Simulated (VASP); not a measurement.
# BePd (R-3m) in VASP: further runs, part 2 of 2

VASP 6.6.1. The steps go on from the part before.

## 3. Single point, PBEsol

File INCAR:

```
ALGO = Fast
EDIFF = 1E-6
ENCUT = 520
GGA = PS
ISIF = 2
ISMEAR = 0
LASPH = T
LCHARG = F
LREAL = F
LWAVE = F
NBANDS = 13
NELM = 60
PREC = Accurate
SIGMA = 0.15
```

File KPOINTS:

```
k-points
0
Gamma
  18 18 18
```

File POSCAR:

```
BePd
1.0
    2.8211122205     -0.1484795906     -0.1484795906
   -0.1484795906      2.8211122205     -0.1484795906
   -0.1484795906     -0.1484795906      2.8211122205
Be Pd
1 1
Direct
    0.0000000000      0.0000000000      0.0000000000
    0.5000000000      0.5000000000      0.5000000000
```

Potentials or basis: VASP PAW PBE potentials, release 64 (Be, Pd).

Launch:

```console
$ cat potpaw_PBE.64/Be/POTCAR potpaw_PBE.64/Pd/POTCAR > POTCAR
$ mpirun -np 1 vasp_std > vasp.out
```

Wall time 2.5 min (1 thread of Intel Xeon 8259CL, shared host); peak memory 0.29 GiB.

Results (log left out):

| Quantity | Value |
| --- | --- |
| Free energy | -10.9469 eV |
| Pressure | 1.3 GPa |
| Band gap on the k mesh | zero (bands 6 and 7 overlap by 4.95 eV) |

Stress tensor (GPa, compression positive):
```
 1.31 13.04 13.04
13.04  1.31 13.04
13.04 13.04  1.31
```

Levels at points of the mesh, in eV from the Fermi level:
| k point | band 2 | band 3 | band 4 | band 5 | band 6 | band 7 | band 8 | band 9 | band 10 | band 11 |
| --- | --- | --- | --- | --- | --- | --- | --- | --- | --- | --- |
| (0.00, 0.00, 0.00) | -5.56 | -5.56 | -2.91 | -2.34 | -2.34 | 4.93 | 5.69 | 5.69 | 14.53 | 14.53 |
| (0.50, 0.00, 0.00) | -5.21 | -4.64 | -4.41 | -3.45 | -2.37 | -0.01 | 9.67 | 10.34 | 10.94 | 13.46 |
| (0.50, 0.50, 0.00) | -5.01 | -3.42 | -3.37 | -2.57 | -1.41 | -1.01 | 4.58 | 7.16 | 8.25 | 15.30 |
| (0.50, 0.50, 0.50) | -6.51 | -6.34 | -1.37 | -1.37 | 3.94 | 4.63 | 4.63 | 6.19 | 6.19 | 7.29 |

Caveat: the PAW data sets were made with another functional, which shifts forces and pressure a little.

## 4. Single point, PBEsol

File INCAR:

```
PREC = Accurate
ENCUT = 520
EDIFF = 1E-6
ISMEAR = 0
SIGMA = 0.15
LREAL = F
LASPH = T
NELM = 60
ALGO = Fast
ISIF = 2
LWAVE = F
LCHARG = F
GGA = PS
NBANDS = 13
```

File KPOINTS:

```
regular mesh
0
Gamma
  18 18 18
```

File POSCAR:

```
BePd
1.0
    2.8236099725      0.1764756233      0.1764756233
    0.1764756233      2.8236099725      0.1764756233
    0.1764756233      0.1764756233      2.8236099725
Be Pd
1 1
Direct
    0.0000000000      0.0000000000      0.0000000000
    0.5000000000      0.5000000000      0.5000000000
```

Launch:

```console
$ cat potpaw_PBE.64/Be/POTCAR potpaw_PBE.64/Pd/POTCAR > POTCAR
$ mpirun -np 1 vasp_std > vasp.out
```

It took 2.3 min on 1 thread of Intel Xeon 8259CL, shared host; peak memory 0.29 GiB.

The run converged. Its results:

```
Free energy            : -11.0176 eV
Pressure               : 0.4 GPa
Band gap on the k mesh : zero (bands 6 and 7 overlap by 3.54 eV)
```

Stress tensor (GPa, compression positive):
```
 0.38 -6.44 -6.44
-6.44  0.38 -6.44
-6.44 -6.44  0.38
```

Levels at points of the mesh, in eV from the Fermi level:
```tsv
k point	band 4	band 5	band 6	band 7	band 8	band 9
(0.00, 0.00, 0.00)	-2.69	-2.69	-2.27	5.13	5.13	6.14
(0.50, 0.00, 0.00)	-4.03	-3.55	-2.50	-0.01	9.68	10.52
(0.50, 0.50, 0.00)	-3.22	-2.54	-1.43	-1.00	4.53	7.27
(0.50, 0.50, 0.50)	-1.41	-1.41	2.11	4.77	6.36	6.87
```

Caveat: the PAW data sets were made with another functional, which shifts forces and pressure a little.

## 5. Single point, PBEsol

File INCAR:

```
SYSTEM = BePd
PREC = Accurate
ENCUT = 520
EDIFF = 1E-6
ISMEAR = 0
SIGMA = 0.15
LREAL = .FALSE.
LASPH = .TRUE.
NELM = 60
ALGO = Fast
ISIF = 2
LWAVE = .FALSE.
LCHARG = .TRUE.
GGA = PS
LELF = .TRUE.
LVHAR = .TRUE.
NBANDS = 13
```

File KPOINTS:

```
regular mesh
0
G
  18 18 18
  0 0 0
```

File POSCAR:

```
BePd
1.0
    2.9069254516      0.5499588692      0.5499588692
    0.5499588692      2.9069254516      0.5499588692
    0.5499588692      0.5499588692      2.9069254516
Be Pd
1 1
Direct
    0.0000000000      0.0000000000      0.0000000000
    0.5000000000      0.5000000000      0.5000000000
```

Launch:

```console
$ cat potpaw_PBE.64/Be/POTCAR potpaw_PBE.64/Pd/POTCAR > POTCAR
$ mpirun -np 1 vasp_std > vasp.out
```

Wall time 2.2 min (1 thread of Intel Xeon 8259CL, shared host); peak memory 0.29 GiB.

Results (log left out):

| Quantity | Value |
| --- | --- |
| Free energy | -10.4153 eV |
| Pressure | 11.3 GPa |
| Band gap on the k mesh | zero (bands 6 and 7 overlap by 1.25 eV) |

Stress tensor (GPa, compression positive):
```
11.32 -3.73 -3.73
-3.73 11.32 -3.73
-3.73 -3.73 11.32
```

Levels at points of the mesh, in eV from the Fermi level:
| k point | band 3 | band 4 | band 5 | band 6 | band 7 | band 8 | band 9 | band 10 |
| --- | --- | --- | --- | --- | --- | --- | --- | --- |
| (0.00, 0.00, 0.00) | -4.58 | -3.45 | -3.45 | -3.36 | 5.57 | 5.57 | 7.27 | 13.40 |
| (0.50, 0.00, 0.00) | -4.29 | -3.97 | -3.12 | -2.55 | -0.05 | 10.00 | 10.38 | 11.17 |
| (0.50, 0.50, 0.00) | -3.03 | -2.99 | -2.34 | -2.02 | 1.21 | 3.32 | 3.84 | 10.67 |
| (0.50, 0.50, 0.50) | -5.60 | -2.22 | -2.22 | -2.12 | 1.46 | 9.43 | 9.57 | 9.57 |

Caveat: the cell stands under pressure; the PAW data sets were made with another functional, which shifts forces and pressure a little.

## 6. Single point, PBEsol

File INCAR:

```
PREC = Accurate
ENCUT = 520
EDIFF = 1E-6
ISMEAR = 0
SIGMA = 0.15
LREAL = False
LASPH = True
NELM = 60
ALGO = Fast
ISIF = 2
LWAVE = False
LCHARG = False
GGA = PS
NBANDS = 13
```

File KPOINTS:

```
regular mesh
0
Gamma
  18 18 18
```

File POSCAR:

```
BePd
1.0
    2.8146330414     -0.0672437928     -0.0672437928
   -0.0672437928      2.8146330414     -0.0672437928
   -0.0672437928     -0.0672437928      2.8146330414
Be Pd
1 1
Direct
    0.0000000000      0.0000000000      0.0000000000
    0.5000000000      0.5000000000      0.5000000000
```

Potentials or basis: VASP PAW PBE potentials, release 64 (Be, Pd).

Launch:

```console
$ cat potpaw_PBE.64/Be/POTCAR potpaw_PBE.64/Pd/POTCAR > POTCAR
$ mpirun -np 1 vasp_std > vasp.out
```

Wall time 2.3 min (1 thread of Intel Xeon 8259CL, shared host); peak memory 0.29 GiB.

The run converged. Its results:

| Item | Value |
| --- | --- |
| Free energy | -11.1653 eV |
| Pressure | -2.2 GPa |
| Band gap on the k mesh | zero (bands 6 and 7 overlap by 5.76 eV) |

Stress tensor (GPa, compression positive):
```
-2.20  4.83  4.83
 4.83 -2.20  4.83
 4.83  4.83 -2.20
```

Levels at points of the mesh, in eV from the Fermi level:
| k point | band 2 | band 3 | band 4 | band 5 | band 6 | band 7 | band 8 | band 9 | band 10 | band 11 |
| --- | --- | --- | --- | --- | --- | --- | --- | --- | --- | --- |
| (0.00, 0.00, 0.00) | -5.60 | -5.60 | -2.54 | -2.30 | -2.30 | 5.13 | 5.50 | 5.50 | 14.32 | 14.32 |
| (0.50, 0.00, 0.00) | -5.15 | -4.70 | -4.08 | -3.70 | -2.24 | -0.03 | 9.99 | 10.36 | 11.29 | 14.29 |
| (0.50, 0.50, 0.00) | -4.93 | -3.37 | -3.35 | -2.20 | -1.53 | -1.32 | 5.13 | 6.40 | 8.67 | 15.50 |
| (0.50, 0.50, 0.50) | -6.45 | -6.36 | -1.26 | -1.26 | 4.43 | 5.11 | 5.11 | 6.45 | 6.45 | 6.88 |

Caveat: the PAW data sets were made with another functional, which shifts forces and pressure a little.

## 7. Single point, PBEsol

File INCAR:

```
SYSTEM = BePd
PREC = Accurate
ENCUT = 520
EDIFF = 1E-6
ISMEAR = 0
SIGMA = 0.15
LREAL = .False.
LASPH = .True.
NELM = 100
ALGO = Fast
ISIF = 2
LWAVE = .False.
LCHARG = .True.
GGA = PS
LELF = .True.
LVHAR = .True.
NBANDS = 13
```

File KPOINTS:

```
Automatic mesh
0
Gamma
  18 18 18
  0 0 0
```

File POSCAR:

```
BePd
1.0
    2.8148674050      0.0731134391      0.0731134391
    0.0731134391      2.8148674050      0.0731134391
    0.0731134391      0.0731134391      2.8148674050
Be Pd
1 1
Direct
    0.0000000000      0.0000000000      0.0000000000
    0.5000000000      0.5000000000      0.5000000000
```

Launch:

```console
$ cat potpaw_PBE.64/Be/POTCAR potpaw_PBE.64/Pd/POTCAR > POTCAR
$ mpirun -np 1 vasp_std > vasp.out
```

Wall time 2.6 min (1 thread of Intel Xeon 8259CL, shared host); peak memory 0.29 GiB.

Results (log left out):

* Free energy: -11.1704 eV
* Pressure: -2.3 GPa
* Band gap on the k mesh: zero (bands 6 and 7 overlap by 5.22 eV)

Stress tensor (GPa, compression positive):
```
-2.27 -3.59 -3.59
-3.59 -2.27 -3.59
-3.59 -3.59 -2.27
```

Levels at points of the mesh, in eV from the Fermi level:
| k point | band 3 | band 4 | band 5 | band 6 | band 7 | band 8 | band 9 | band 10 |
| --- | --- | --- | --- | --- | --- | --- | --- | --- |
| (0.00, 0.00, 0.00) | -5.60 | -2.45 | -2.45 | -2.23 | 5.24 | 5.24 | 5.67 | 14.33 |
| (0.50, 0.00, 0.00) | -4.69 | -4.02 | -3.73 | -2.25 | -0.02 | 9.98 | 10.40 | 11.31 |
| (0.50, 0.50, 0.00) | -3.36 | -3.33 | -2.19 | -1.52 | -1.32 | 5.12 | 6.42 | 8.63 |
| (0.50, 0.50, 0.50) | -6.37 | -1.26 | -1.26 | 3.83 | 5.59 | 5.98 | 6.07 | 6.07 |

Caveat: the PAW data sets were made with another functional, which shifts forces and pressure a little.

## 8. The runs side by side

| cell | gap on the mesh (eV) | pressure (GPa) |
| --- | --- | --- |
| a = 2.958 Å, angles 105.7°, 2 atoms | none | 50.2 |
| a = 2.829 Å, angles 95.9°, 2 atoms | none | 1.3 |
| a = 2.835 Å, angles 82.7°, 2 atoms | none | 0.4 |
| a = 3.009 Å, angles 67.3°, 2 atoms | none | 11.3 |
| a = 2.816 Å, angles 92.7°, 2 atoms | none | -2.2 |
| a = 2.817 Å, angles 87.0°, 2 atoms | none | -2.3 |

Alike in all rows: task single point; level PBEsol; potentials or basis VASP PAW PBE potentials, release 64 (Be, Pd); no spin polarisation; k mesh 18 × 18 × 18; cutoff (eV) 520; smearing gaussian 0.15 eV.

Caveats: the PAW data sets were made with another functional, which shifts forces and pressure a little; the cell stands under pressure (at least some runs).

Total energies depend on the potentials used, so only differences within one code and one set of settings carry meaning.
